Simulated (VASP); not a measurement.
# LuSi2Os2 (I4/mmm) in VASP: single point with r2SCAN

Aim: the single point of LuSi2Os2 with r2SCAN.

Everything below comes from runs of VASP 6.6.1. Logs are shortened: lines on timing, memory, paths and dates and some standing lists are left out, and cuts for length are marked.

## (1) The cell of the first run

The structure is tetragonal, space group I4/mmm (No. 139). The conventional cell has a = 4.178 Å, b = 4.178 Å, c = 9.709 Å, α = 90.00°, β = 90.00°, γ = 90.00°. Within 3.3 Å of Os (site symmetry -4m2) lie 4 Si at 2.42 Å and 4 Os at 2.95 Å and 4 Lu at 3.20 Å. Within 4.2 Å of Lu (site symmetry 4/mmm) lie 10 Si at 3.19 to 3.64 Å and 8 Os at 3.20 Å and 4 Lu at 4.18 Å. Si (site symmetry 4mm) has 4 Os at 2.42 Å and 1 Si at 2.43 Å and 4 Lu at 3.19 Å within 3.2 Å.

## (2) Single point, r2SCAN

Contents of POSCAR:

```
LuSi2Os2
1.0
    0.0000000000      4.1781480000      0.0000000000
    4.1781480000      0.0000000000      0.0000000000
    2.0890740000      2.0890740000     -4.8546120000
Os Lu Si
2 1 2
Direct
    0.7500000000      0.2500000000      0.5000000000
    0.2500000000      0.7500000000      0.5000000000
    0.0000000000      0.0000000000      0.0000000000
    0.3750000000      0.3750000000      0.2500000000
    0.6250000000      0.6250000000      0.7500000000
```

Contents of INCAR.step1:

```
SYSTEM = LuSi2Os2
PREC = Accurate
ENCUT = 520
ISMEAR = 0
SIGMA = 0.1163
LREAL = .FALSE.
LASPH = .TRUE.
NELM = 100
NBANDS = 32
GGA = PE
ALGO = Normal
EDIFF = 1E-4
LWAVE = .TRUE.
LCHARG = .FALSE.
```

Contents of INCAR.step2:

```
SYSTEM = LuSi2Os2
PREC = Accurate
ENCUT = 520
EDIFF = 1E-6
ISMEAR = 0
SIGMA = 0.1163
LREAL = .FALSE.
LASPH = .TRUE.
NELM = 100
ALGO = Normal
ISIF = 2
LWAVE = .FALSE.
LCHARG = .TRUE.
METAGGA = R2SCAN
LMIXTAU = .TRUE.
LELF = .TRUE.
LVHAR = .TRUE.
NBANDS = 32
ISTART = 1
```

Contents of KPOINTS:

```
regular mesh
0
G
  9 9 9
  0 0 0
```

Potentials or basis: VASP PAW PBE potentials, release 64 (Os, Lu, Si).

Launch:

```bash
> cat potpaw_PBE.64/Os/POTCAR potpaw_PBE.64/Lu/POTCAR potpaw_PBE.64/Si/POTCAR > POTCAR
> cp INCAR.step1 INCAR
> mpirun -np 1 vasp_std > vasp.out
> cp INCAR.step2 INCAR
> mpirun -np 1 vasp_std > vasp.out
```

OUTCAR:

```text
SYSTEM = LuSi2Os2
   PREC = Accurate
   ENCUT = 520
   EDIFF = 1E-6
   ISMEAR = 0
   LREAL = .FALSE.
   LASPH = .TRUE.
   NELM = 100
   ISIF = 2
   METAGGA = R2SCAN
   ISTART = 1

 ion  position               nearest neighbor table
   1  0.750  0.250  0.500-   4 2.42   4 2.42   5 2.42   5 2.42   2 2.95   2 2.95   2 2.95   2 2.95
                             3 3.20   3 3.20   3 3.20   3 3.20
   2  0.250  0.750  0.500-   4 2.42   4 2.42   5 2.42   5 2.42   1 2.95   1 2.95   1 2.95   1 2.95
                             3 3.20   3 3.20   3 3.20   3 3.20
   3  0.000  0.000  0.000-   5 3.19   5 3.19   5 3.19   4 3.19   5 3.19   4 3.19   4 3.19   4 3.19
                             2 3.20   1 3.20   2 3.20   1 3.20   1 3.20   2 3.20   2 3.20   1 3.20
   4  0.375  0.375  0.250-   1 2.42   2 2.42   2 2.42   1 2.42   5 2.43   3 3.19   3 3.19   3 3.19
                             3 3.19
   5  0.625  0.625  0.750-   2 2.42   1 2.42   1 2.42   2 2.42   4 2.43   3 3.19   3 3.19   3 3.19
                             3 3.19

  LATTYP: Found a body centered tetragonal cell.
 ALAT       =     4.1781480000
 C/A-ratio  =     2.3238104538

  Lattice vectors:

 A1 = (  -2.0890740000,   2.0890740000,   4.8546120000)
 A2 = (   2.0890740000,  -2.0890740000,   4.8546120000)
 A3 = (   2.0890740000,   2.0890740000,  -4.8546120000)

Analysis of symmetry for initial positions (statically):
=====================================================================
 Subroutine PRICEL returns:
 Original cell was already a primitive cell.

 Routine SETGRP: Setting up the symmetry group for a
 body centered tetragonal supercell.

 Subroutine GETGRP returns: Found 16 space group operations
 (whereof 16 operations were pure point group operations)
 out of a pool of 16 trial point group operations.

The static configuration has the point symmetry D_4h.

Analysis of symmetry for dynamics (positions and initial velocities):
=====================================================================
 Subroutine PRICEL returns:
 Original cell was already a primitive cell.

 Routine SETGRP: Setting up the symmetry group for a
 body centered tetragonal supercell.

 Subroutine GETGRP returns: Found 16 space group operations
 (whereof 16 operations were pure point group operations)
 out of a pool of 16 trial point group operations.

The dynamic configuration has the point symmetry D_4h.

 Subroutine INISYM returns: Found 16 space group operations
 (whereof 16 operations are pure point group operations),
 and found     1 'primitive' translations

----------------------------------------------------------------------------------------

                                     Primitive cell

  volume of cell :      84.7466

  direct lattice vectors                    reciprocal lattice vectors
     0.000000000  4.178148000  0.000000000     0.000000000  0.239340492  0.102994843
     4.178148000  0.000000000  0.000000000     0.239340492  0.000000000  0.102994843
     2.089074000  2.089074000 -4.854612000     0.000000000  0.000000000 -0.205989686

  length of vectors
     4.178148000  4.178148000  5.682932168     0.260560567  0.260560567  0.205989686

  position of ions in fractional coordinates (direct lattice)
     0.750000000  0.250000000  0.500000000
     0.250000000  0.750000000  0.500000000
     0.000000000  0.000000000  0.000000000
     0.375000000  0.375000000  0.250000000
     0.625000000  0.625000000  0.750000000

  ion indices of the primitive-cell ions
   primitive index   ion index
                 1           1
                 2           2
                 3           3
                 4           4
                 5           5

----------------------------------------------------------------------------------------

 KPOINTS: regular mesh

Automatic generation of k-mesh.
 Grid dimensions read from file:
 generate k-points for:    9    9    9

 Generating k-lattice:

  Cartesian coordinates                     Fractional coordinates (reciprocal lattice)
     0.000000000  0.026593388  0.011443871     0.111111111  0.000000000  0.000000000
     0.026593388  0.000000000  0.011443871     0.000000000  0.111111111  0.000000000
     0.000000000  0.000000000 -0.022887743     0.000000000  0.000000000  0.111111111

  Length of vectors
     0.028951174  0.028951174  0.022887743

  Shift w.r.t. Gamma in fractional coordinates (k-lattice)
     0.000000000  0.000000000  0.000000000

 Subroutine IBZKPT returns following result:
 ===========================================

 Found     75 irreducible k-points:

 Following reciprocal coordinates:
            Coordinates               Weight
  0.000000  0.000000  0.000000      1.000000
  0.111111  0.000000  0.000000      8.000000
  0.222222  0.000000  0.000000      8.000000
  0.333333  0.000000 -0.000000      8.000000
  0.444444  0.000000  0.000000      8.000000
  0.111111  0.111111  0.000000      8.000000
[... 16 lines left out ...]
 -0.333333  0.333333  0.000000      4.000000
  0.444444  0.444444  0.000000      8.000000
 [... further k-points ...]
   k-points           NKPTS =     75   k-points in BZ     NKDIM =     75   number of bands    NBANDS=     32
   number of dos      NEDOS =    301   number of ions     NIONS =      5
   total plane-waves  NPLWV =  43008
   dimension x,y,z NGX =    32 NGY =   32 NGZ =   42
   dimension x,y,z NGXF=    64 NGYF=   64 NGZF=   84
   ions per type =               2   1   2
   NGX,Y,Z   is equivalent  to a cutoff of  12.73, 12.73, 12.29 a.u.
   NGXF,Y,Z  is equivalent  to a cutoff of  25.47, 25.47, 24.57 a.u.
 SYSTEM =  LuSi2Os2
   PREC   = accura    normal or accurate (medium, high low for compatibility)
   ISTART =      1    job   : 0-new  1-cont  2-samecut
   ICHARG =      0    charge: 1-file 2-atom 10-const
   ISPIN  =      1    spin polarized calculation?
   LNONCOLLINEAR =      F non collinear calculations
   LSORBIT =      F    spin-orbit coupling
   LASPH  =      T    aspherical Exc in radial PAW
   ENCUT  =  520.0 eV  38.22 Ry    6.18 a.u.   7.77  7.77 10.57*2*pi/ulx,y,z
   NELM   =    100;   NELMIN=  2; NELMDL=  0     # of ELM steps
   EDIFF  = 0.1E-05   stopping-criterion for ELM
   LREAL  =      F    real-space projection
   EDIFFG = 0.1E-04   stopping-criterion for IOM
   NSW    =      0    number of steps for IOM
   IBRION =     -1    ionic relax: 0-MD 1-quasi-New 2-CG
   NFREE  =      0    steps in history (QN), initial steepest desc. (CG)
   ISIF   =      2    stress and relaxation
   ISYM   =      2    0-nonsym 1-usesym 2-fastsym
   POTIM  = 0.5000    time-step for ionic-motion
   TEBEG  =    0.0;   TEEND  =   0.0 temperature during run
   PSTRESS=    0.0 pullay stress
   NELECT =      49.0000    total number of electrons
   NUPDOWN=      -1.0000    fix difference up-down
   EMIN   =  10.00;   EMAX   =-10.00  energy-range for DOS
   EFERMI =   0.00;   METHOD = LEGACY
   ISMEAR =     0;   SIGMA  =   0.12  broadening in eV -4-tet -1-fermi 0-gaus
   EFERMI_NEDOS =   21; number of points for ismear=-14 and -15
   IALGO  =     38    algorithm
   IMIX   =      4    mixing-type and parameters
     AMIX     =   0.40;   BMIX     =  1.00
     AMIX_MAG =   1.60;   BMIX_MAG =  1.00
  volume/ion in A,a.u.               =      16.95       114.38
  Fermi-wavevector in a.u.,A,eV,Ry     =   1.363849  2.577300 25.307963  1.860083
  Thomas-Fermi vector in A             =   2.490216
   LORBIT       =      0    0 simple, 1 ext, 2 COOP (PROOUT), +10 PAW based schemes
   METAGGA = R2SCAN    functional components
   LHFCALC =     F    Hartree Fock is set to
   AEXX    =    0.0000 exact exchange contribution
   IVDW    =     0    specifies the selected vdW correction
   LEPSILON=     F    determine dielectric tensor
   LRPA    =     F    only Hartree local field effects (RPA)
 non-spin polarized calculation
 Gauss-broadening in eV      SIGMA  =   0.12
  energy-cutoff  :      520.00
  volume of cell :       84.75
 maximum number of plane-waves:      2297
   NGX = 15   NGY = 15   NGZ = 21

 number of electron      49.0000005 magnetization

 Free energy of the ion-electron system (eV)
  ---------------------------------------------------
  ext. energy  EPLUGINS =         0.00000000
  ---------------------------------------------------
  free energy    TOTEN  =      -165.29549550 eV

  energy without entropy =     -165.27445596  energy(sigma->0) =     -165.28497573

 E-fermi :   6.6486     XC(G=0): -12.9106

 val. band max:        6.6439447205   @ k =  -0.1111  -0.1111   0.3333
 cond. band min:       6.6576224776   @ k =   0.2222   0.1111   0.0000
 fundamental gap:      0.0136777571
 Fermi energy:         6.6485730133

 k-point     1 :       0.0000    0.0000    0.0000
  band No.  band energies     occupation
      1     -51.3272      2.00000
      2     -21.3645      2.00000
      3     -21.3644      2.00000
      4     -21.2128      2.00000
      5      -5.1306      2.00000
      6      -1.4017      2.00000
[... 24 lines left out ...]
     31      11.0306      0.00000
     32      11.2135      0.00000

 k-point     2 :       0.1111    0.0000    0.0000
  band No.  band energies     occupation
      1     -51.3271      2.00000
      2     -21.3692      2.00000
      3     -21.3639      2.00000
      4     -21.2127      2.00000
      5      -4.9886      2.00000
      6      -1.4119      2.00000
[... 24 lines left out ...]
     31      11.2741      0.00000
     32      11.8341      0.00000

 k-point     3 :       0.2222    0.0000    0.0000
  band No.  band energies     occupation
      1     -51.3269      2.00000
      2     -21.3811      2.00000
      3     -21.3625      2.00000
      4     -21.2126      2.00000
      5      -4.5859      2.00000
      6      -1.4608      2.00000
[... 24 lines left out ...]
     31      12.2980      0.00000
     32      12.3276      0.00000

 k-point     4 :       0.3333    0.0000   -0.0000
  band No.  band energies     occupation
      1     -51.3267      2.00000
      2     -21.3946      2.00000
      3     -21.3609      2.00000
      4     -21.2124      2.00000
      5      -4.0045      2.00000
      6      -1.6127      2.00000
[... 24 lines left out ...]
     31      12.1658      0.00000
     32      12.5782      0.00000

 k-point     5 :       0.4444    0.0000    0.0000
  band No.  band energies     occupation
      1     -51.3266      2.00000
      2     -21.4033      2.00000
      3     -21.3598      2.00000
      4     -21.2123      2.00000
      5      -3.4597      2.00000
      6      -1.8709      2.00000
[... 584 lines left out ...]
     31      11.4373      0.00000
     32      12.0482      0.00000

 k-point    22 :      -0.4444    0.3333    0.0000
  band No.  band energies     occupation
      1     -51.3261      2.00000
      2     -21.3988      2.00000
      3     -21.3884      2.00000
      4     -21.2089      2.00000
      5      -3.1864      2.00000
      6      -0.9473      2.00000
[... 24 lines left out ...]
     31      11.6772      0.00000
     32      12.0589      0.00000

 k-point    23 :      -0.3333    0.3333    0.0000
  band No.  band energies     occupation
      1     -51.3263      2.00000
      2     -21.3921      2.00000
      3     -21.3881      2.00000
      4     -21.2092      2.00000
      5      -3.4962      2.00000
      6      -0.8269      2.00000
[... 24 lines left out ...]
     31      11.7796      0.00000
     32      12.4171      0.00000

 k-point    24 :       0.4444    0.4444    0.0000
  band No.  band energies     occupation
      1     -51.3260      2.00000
      2     -21.3987      2.00000
      3     -21.3953      2.00000
      4     -21.2084      2.00000
      5      -2.9801      2.00000
      6      -0.9335      2.00000
[... 24 lines left out ...]
     31      11.6272      0.00000
     32      11.7147      0.00000

 [... further k-points ...]
[... 5 lines left out ...]
  --------------------------------------------------------------------------------------
  -------------------------------------------------------------------------------------
  Total       -4.0270063     -4.0270063     -4.2977815      0.0000000     -0.0000000      0.0000000
  in kB      -76.1326111    -76.1326111    -81.2517555      0.0000000     -0.0000000      0.0000000
  external PRESSURE =     -77.8389926 kB  Pullay stress =       0.0000000 kB

 VOLUME and BASIS-vectors are now :
 -----------------------------------------------------------------------------
  energy-cutoff  :      520.00
  volume of cell :       84.75
      direct lattice vectors                 reciprocal lattice vectors
     0.000000000  4.178148000  0.000000000     0.000000000  0.239340492  0.102994843
     4.178148000  0.000000000  0.000000000     0.239340492  0.000000000  0.102994843
     2.089074000  2.089074000 -4.854612000     0.000000000  0.000000000 -0.205989686

 POSITION                                       TOTAL-FORCE (eV/Angst)
 -----------------------------------------------------------------------------------
      2.08907      4.17815     -2.42731         0.000000      0.000000      0.000000
      4.17815      2.08907     -2.42731        -0.000000     -0.000000      0.000000
      0.00000      0.00000      0.00000        -0.000000     -0.000000      0.000000
      2.08907      2.08907     -1.21365         0.000000      0.000000     -0.677741
      4.17815      4.17815     -3.64096        -0.000000     -0.000000      0.677741
 -----------------------------------------------------------------------------------
    total drift:                                0.000000     -0.000000     -0.000000

  FREE ENERGIE OF THE ION-ELECTRON SYSTEM (eV)
  ---------------------------------------------------
  free  energy   TOTEN  =      -165.2954954986 eV

  energy  without entropy=     -165.2744559615  energy(sigma->0) =     -165.28497573
```

Run time: 15 min. Hardware: 1 thread of Intel Xeon 8259CL, shared host; peak memory 0.37 GiB.

Results:

| Property | Result |
| --- | --- |
| Free energy | -165.2955 eV |
| Pressure | -7.8 GPa |
| Largest force | 0.678 eV/Å |
| Band gap on the k mesh | zero (an odd number of electrons rules out a gap without spin polarisation) |

Forces on the atoms (eV/Å):
```
Os   0.000  0.000  0.000
Os   0.000  0.000  0.000
Lu   0.000  0.000  0.000
Si   0.000  0.000 -0.678
Si   0.000  0.000  0.678
```

Caveat: the cell stands under tension; the PAW data sets were made with another functional, which shifts forces and pressure a little; spin-orbit coupling is left out, which moves the levels of the heavy elements.
